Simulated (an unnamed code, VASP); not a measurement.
# BAs: VASP beside the unnamed code

One calculation is typed for both programs; each brings its own data sets. How far apart do they land? The cell is taken from a series of runs on this material, whose earlier steps may have relaxed, scaled, displaced or heated it; both programs get it as it stands.

Main program and level: unnamed code; plane waves, with VASP 6.6.1 beside it; PBE.

## Step 1: The starting structure

It takes space group Imm2 (No. 44, orthorhombic). The conventional cell has a = 3.367 Å, b = 3.401 Å, c = 4.820 Å, α = 90.00°, β = 90.00°, γ = 90.00°. B has 4 As at 2.07 to 2.08 Å nearest. Nearest to As lie 4 B at 2.07 to 2.08 Å. Farther neighbours are not listed.

Coordinates:

```
B As
1.0
    -0.01224    2.39286    2.41024
     2.39286   -0.01224    2.41024
     2.38062    2.38062    0.00000
B As
1 1
Direct
  0.00044 0.00044 0.99956
  0.74956 0.74956 0.75044
```

## Step 2: VASP: zone-centre phonons, PBE

Second derivatives magnify differences that forces hide, and they need a tight electronic threshold.

Lines of VASP's logs that name or quote its potential files are left out.

The input, INCAR:

```
SYSTEM = BAs
PREC = Accurate
ENCUT = 500
EDIFF = 1E-08
NELM = 120
ISMEAR = 0
SIGMA = 0.01
LREAL = .FALSE.
ALGO = Normal
GGA = PE
NBANDS = 10
LORBIT = 11
LWAVE = .FALSE.
LCHARG = .FALSE.
ISIF = 2
IBRION = 8
LASPH = .TRUE.
GGA_COMPAT = .FALSE.
EFERMI = MIDGAP
KPAR = 2
```

The input, POSCAR:

```
BAs
1.0
   -0.0122398843      2.3928572556      2.4102420942
    2.3928572556     -0.0122398843      2.4102420942
    2.3806173713      2.3806173713      0.0000000000
B As
1 1
Direct
    0.0004435234      0.0004435234      0.9995564766
    0.7495564766      0.7495564766      0.7504435234
```

The input, KPOINTS:

```
Automatic mesh
0
Gamma
12 12 12
0 0 0
```

Potentials, in the order of the species: B and As (PBE family, release 64).

On the command line:

```console
> mpirun -np 2 vasp_std
```

Numbers of over 12 decimals in the logs are rounded to 6 here.

Log:

```text
[banner, memory and clock lines left out]
running    2 mpi-ranks, on    1 nodes
 distrk:  each k-point on    1 cores,    2 groups
 distr:  one band on    1 cores,    1 groups

 POSCAR found type information on POSCAR B As
 POSCAR found :  2 types and       2 ions
 LDA part: xc-table for (Slater+PW92), standard interpolation
 POSCAR, INCAR and KPOINTS ok, starting setup
 FFT: planning ... GRIDC
 FFT: planning ... GRID_SOFT
 FFT: planning ... GRID
 WAVECAR not read
 entering main loop
       N       E                     dE             d eps       ncg     rms          rms(c)
DAV:   1     0.122615316989E+02    0.12262E+02   -0.37309E+03  5608   0.685E+02
DAV:   2    -0.113826542360E+02   -0.23644E+02   -0.22666E+02  7824   0.105E+02
DAV:   3    -0.120230544468E+02   -0.64040E+00   -0.63923E+00  6676   0.172E+01
DAV:   4    -0.120248100586E+02   -0.17556E-02   -0.17555E-02  6754   0.100E+00
DAV:   5    -0.120248128560E+02   -0.27975E-05   -0.27974E-05  6546   0.399E-02    0.484E+00
DAV:   6    -0.114727663229E+02    0.55205E+00   -0.16052E+00  6036   0.551E+00    0.237E+00
DAV:   7    -0.114161899666E+02    0.56576E-01   -0.18613E-01  6844   0.227E+00    0.969E-01
DAV:   8    -0.114095622891E+02    0.66277E-02   -0.20541E-02  6202   0.863E-01    0.100E-01
DAV:   9    -0.114098739008E+02   -0.31161E-03   -0.72962E-04  6474   0.170E-01    0.572E-02
DAV:  10    -0.114100374598E+02   -0.16356E-03   -0.21872E-04  6146   0.954E-02    0.130E-02
DAV:  11    -0.114100429816E+02   -0.55218E-05   -0.59224E-06  7092   0.175E-02    0.110E-02
DAV:  12    -0.114100430414E+02   -0.59784E-07   -0.27199E-06  6132   0.974E-03    0.315E-03
DAV:  13    -0.114100430919E+02   -0.50502E-07   -0.81533E-08  6950   0.199E-03    0.107E-03
DAV:  14    -0.114100432043E+02   -0.11248E-06   -0.14480E-08  6064   0.855E-04    0.620E-05
DAV:  15    -0.114100432109E+02   -0.66015E-08   -0.38799E-10  3580   0.154E-04
   1 F= -.11410043E+02 E0= -.11410043E+02  d E =0.000000E+00
 Linear response reoptimize wavefunctions to high precision
DAV:   1    -0.114100432025E+02    0.84372E-08   -0.92276E-11  3920   0.573E-05
DAV:   2    -0.114100432025E+02    0.11141E-10   -0.30848E-12  3370   0.133E-05
 Linear response DOF=           4
 Linear response progress:
  Degree of freedom:   1/  4
       N       E                     dE             d eps       ncg     rms          rms(c)
RMM:   1    -0.430301774891E-01   -0.43030E-01    0.25879E-03 41722   0.109E+00
RMM:   2    -0.401590738861E-01    0.28711E-02   -0.10853E-03 27247   0.216E-01    0.938E-02
RMM:   3    -0.402335833658E-01   -0.74509E-04   -0.11438E-04 29019   0.616E-02    0.501E-02
RMM:   4    -0.405052804474E-01   -0.27170E-03   -0.10548E-04 28206   0.589E-02    0.796E-03
RMM:   5    -0.404761320240E-01    0.29148E-04   -0.12204E-06 29901   0.927E-03    0.700E-04
RMM:   6    -0.404736246330E-01    0.25074E-05   -0.31330E-08 29985   0.861E-04    0.332E-04
RMM:   7    -0.404729460359E-01    0.67860E-06   -0.16472E-08 30260   0.417E-04    0.531E-05
RMM:   8    -0.404731313547E-01   -0.18532E-06   -0.18131E-08 30910   0.104E-04    0.167E-05
RMM:   9    -0.404730923986E-01    0.38956E-07   -0.15930E-08 31330   0.462E-05    0.463E-06
RMM:  10    -0.404730966247E-01   -0.42261E-08   -0.36117E-09 30702   0.272E-05    0.582E-07
 first order change of Fermi-energy   0.72611E-04
 force on displaced ion       1 direction 1 : -16.406  -0.231   0.000
 Linear response progress:
  Degree of freedom:   2/  4
       N       E                     dE             d eps       ncg     rms          rms(c)
RMM:   1    -0.427724261391E-01   -0.42772E-01    0.51763E-03 13115   0.108E+00
RMM:   2    -0.401733291643E-01    0.25991E-02   -0.10699E-03  8775   0.214E-01    0.943E-02
RMM:   3    -0.402476969329E-01   -0.74368E-04   -0.11139E-04  9240   0.622E-02    0.504E-02
RMM:   4    -0.405221740273E-01   -0.27448E-03   -0.10377E-04  9016   0.594E-02    0.793E-03
RMM:   5    -0.404932623746E-01    0.28912E-04   -0.94962E-07  9532   0.919E-03    0.748E-04
RMM:   6    -0.404904767338E-01    0.27856E-05   -0.17892E-08  9568   0.932E-04    0.328E-04
RMM:   7    -0.404900092194E-01    0.46751E-06   -0.16125E-09  9667   0.336E-04    0.860E-05
RMM:   8    -0.404900205419E-01   -0.11323E-07   -0.33655E-09  9791   0.138E-04    0.208E-05
RMM:   9    -0.404900251783E-01   -0.46363E-08   -0.41483E-09  9930   0.573E-05    0.475E-06
 first order change of Fermi-energy   0.35125E+01
 force on displaced ion       1 direction 3 :   0.000   0.000 -16.387
 Linear response progress:
  Degree of freedom:   3/  4
       N       E                     dE             d eps       ncg     rms          rms(c)
RMM:   1    -0.390683125578E-01   -0.39068E-01    0.30991E-02 42596   0.114E+00
RMM:   2    -0.368113752400E-01    0.22569E-02   -0.90004E-04 27708   0.213E-01    0.935E-02
RMM:   3    -0.366858073687E-01    0.12557E-03   -0.14826E-05 29704   0.292E-02    0.557E-02
RMM:   4    -0.366960932954E-01   -0.10286E-04   -0.23184E-05 28942   0.364E-02    0.358E-03
RMM:   5    -0.366953685346E-01    0.72476E-06   -0.19861E-07 30506   0.369E-03    0.851E-04
RMM:   6    -0.366926802684E-01    0.26883E-05   -0.51553E-08 30095   0.103E-03    0.228E-04
RMM:   7    -0.366904844279E-01    0.21958E-05   -0.10792E-08 30820   0.379E-04    0.350E-05
RMM:   8    -0.366904337695E-01    0.50658E-07   -0.25765E-08 31951   0.548E-05    0.241E-05
RMM:   9    -0.366905632852E-01   -0.12952E-06   -0.42090E-08 31024   0.533E-05    0.291E-06
RMM:  10    -0.366905513694E-01    0.11916E-07   -0.26138E-08 30135   0.225E-05    0.161E-06
RMM:  11    -0.366905523421E-01   -0.97272E-09   -0.34265E-08 27811   0.221E-05    0.218E-07
 first order change of Fermi-energy   0.30263E-06
 force on displaced ion       2 direction 1 : -16.404  -0.232   0.000
 Linear response progress:
  Degree of freedom:   4/  4
       N       E                     dE             d eps       ncg     rms          rms(c)
RMM:   1    -0.387604721499E-01   -0.38760E-01    0.34615E-02 13320   0.114E+00
RMM:   2    -0.368613304683E-01    0.18991E-02   -0.91689E-04  8881   0.213E-01    0.944E-02
RMM:   3    -0.367379259202E-01    0.12340E-03   -0.18819E-05  9484   0.292E-02    0.562E-02
RMM:   4    -0.367547078175E-01   -0.16782E-04   -0.27294E-05  9257   0.362E-02    0.359E-03
RMM:   5    -0.367532842467E-01    0.14236E-05   -0.48545E-07  9744   0.349E-03    0.119E-03
RMM:   6    -0.367497404112E-01    0.35438E-05   -0.23237E-09  9501   0.149E-03    0.203E-04
RMM:   7    -0.367488094804E-01    0.93093E-06   -0.26417E-09  9943   0.205E-04    0.853E-05
RMM:   8    -0.367479167021E-01    0.89278E-06    0.13942E-09  9738   0.169E-04    0.218E-05
RMM:   9    -0.367479334844E-01   -0.16782E-07   -0.78702E-09 10247   0.446E-05    0.764E-06
RMM:  10    -0.367479832999E-01   -0.49816E-07   -0.92245E-09 10171   0.297E-05    0.783E-07
RMM:  11    -0.367479814636E-01    0.18363E-08    0.67867E-09  8267   0.206E-05    0.253E-07
 first order change of Fermi-energy  -0.35119E+01
 force on displaced ion       2 direction 3 :  -0.000  -0.000 -16.383
 Linear response finished
```

OUTCAR, selected parts (step 2):

```text
ion  position               nearest neighbor table
   1  0.000  0.000  1.000-   2 2.07   2 2.07   2 2.08   2 2.08
   2  0.750  0.750  0.750-   1 2.07   1 2.07   1 2.08   1 2.08

  LATTYP: Found a body centered orthorhombic cell.
 ALAT       =     3.3667013733
 B/A-ratio  =     1.0102829497
 C/A-ratio  =     1.4318122262

 Subroutine GETGRP returns: Found  4 space group operations
 (whereof  4 operations were pure point group operations)

The static configuration has the point symmetry C_2v.

 Found    280 irreducible k-points:

   k-points           NKPTS =    280   k-points in BZ     NKDIM =    280   number of bands    NBANDS=     10

   dimension x,y,z NGX =    28 NGY =   28 NGZ =   28
   dimension x,y,z NGXF=    56 NGYF=   56 NGZF=   56

   ENCUT  =  500.0 eV  36.75 Ry    6.06 a.u.   6.19  6.19  6.14*2*pi/ulx,y,z

   NELECT =       8.0000    total number of electrons

 k-points in reciprocal lattice and weights: Automatic mesh
   0.00000000  0.00000000  0.00000000       0.001
   0.08333333  0.00000000  0.00000000       0.002
   0.16666667  0.00000000  0.00000000       0.002
   0.25000000  0.00000000  0.00000000       0.002
   0.33333333  0.00000000  0.00000000       0.002
   0.41666667  0.00000000  0.00000000       0.002
   0.50000000  0.00000000  0.00000000       0.001
   0.08333333  0.08333333  0.00000000       0.001
   0.16666667  0.08333333  0.00000000       0.002
[...]
0.25000000  0.25000000  0.50000000       0.001
  -0.25000000  0.25000000  0.50000000       0.001

 average (electrostatic) potential at core
       1 -26.9443       2 -48.8961

  Total        0.3691167      0.3691167      0.1088385      0.2637049      0.0000000      0.0000000
  in kB       21.4269998     21.4269998      6.3180092     15.3079127      0.0000000      0.0000000
  external PRESSURE =      16.3906696 kB  Pullay stress =       0.0000000 kB

  energy-cutoff  :      500.00
  volume of cell :       27.60
      direct lattice vectors                 reciprocal lattice vectors
    -0.012239884  2.392857256  2.410242094    -0.207891811  0.207891811  0.207448041
     2.392857256 -0.012239884  2.410242094     0.207891811 -0.207891811  0.207448041
     2.380617371  2.380617371  0.000000000     0.210029552  0.210029552 -0.207448041

 POSITION                                       TOTAL-FORCE (eV/Angst)
 -----------------------------------------------------------------------------------
      2.38062      2.38062      0.00214         0.000000      0.000000      0.002246
      3.57093      3.57093      3.61323         0.000000      0.000000     -0.002246
 -----------------------------------------------------------------------------------
    total drift:                                0.000000      0.000000     -0.000065

 Eigenvectors and eigenvalues of the dynamical matrix
 ----------------------------------------------------

   1 f  =   20.745405 THz   130.347227 2PiTHz  691.992239 cm-1    85.796064 meV
             X         Y         Z           dx          dy          dz
      2.380617  2.380617  0.002138     0.661023    0.661023    0.000000
      3.570926  3.570926  3.613225    -0.251095   -0.251095   -0.000000

   2 f  =   20.588834 THz   129.363461 2PiTHz  686.769585 cm-1    85.148538 meV
             X         Y         Z           dx          dy          dz
      2.380617  2.380617  0.002138     0.000000    0.000000    0.934839
      3.570926  3.570926  3.613225     0.000000    0.000000   -0.355072

   3 f  =   20.455393 THz   128.525022 2PiTHz  682.318453 cm-1    84.596668 meV
             X         Y         Z           dx          dy          dz
      2.380617  2.380617  0.002138     0.661030   -0.661030   -0.000000
      3.570926  3.570926  3.613225    -0.251077    0.251077   -0.000000

   4 f/i=    0.000110 THz     0.000688 2PiTHz    0.003655 cm-1     0.000453 meV
             X         Y         Z           dx          dy          dz
      2.380617  2.380617  0.002138    -0.251095   -0.251095   -0.000000
      3.570926  3.570926  3.613225    -0.661023   -0.661023   -0.000000

   5 f/i=    0.000660 THz     0.004150 2PiTHz    0.022029 cm-1     0.002731 meV
             X         Y         Z           dx          dy          dz
      2.380617  2.380617  0.002138    -0.251077    0.251077    0.000000
      3.570926  3.570926  3.613225    -0.661030    0.661030    0.000000

   6 f/i=    0.000763 THz     0.004795 2PiTHz    0.025454 cm-1     0.003156 meV
             X         Y         Z           dx          dy          dz
      2.380617  2.380617  0.002138     0.000000   -0.000000    0.355072
      3.570926  3.570926  3.613225     0.000000   -0.000000    0.934839

 ELASTIC MODULI CONTR FROM IONIC RELAXATION (kBar)
 Direction    XX          YY          ZZ          XY          YZ          ZX
 --------------------------------------------------------------------------------
 XX          -0.2187     -0.2187     -0.3744     -6.0485     -0.0000      0.0000
 YY          -0.2187     -0.2187     -0.3744     -6.0485     -0.0000      0.0000
 ZZ          -0.3744     -0.3744     -0.6410    -10.3561     -0.0000      0.0000
 XY          -6.0485     -6.0485    -10.3561   -167.3103     -0.0000      0.0000
 YZ          -0.0000     -0.0000     -0.0000     -0.0000   -170.4499    -17.1308
 ZX           0.0000      0.0000      0.0000      0.0000    -17.1308   -167.6202
 --------------------------------------------------------------------------------
```

(Part 1 of 2 ends here.)

[Lines on the potential files, build, host, timing and source positions are cut from VASP's logs without a mark.]

[Logs are printed without paths, hosts, clocks, repeated set-up lines and the standing remarks that a program may print on its own settings, such as how far it seeks lower states.]

[Hosts, paths, dates, database ids (printed as entryN), source tags and the programs' standing remarks are cut or masked in the printed files.]

[VASP runs that did not converge can be left out without a line of their own.]
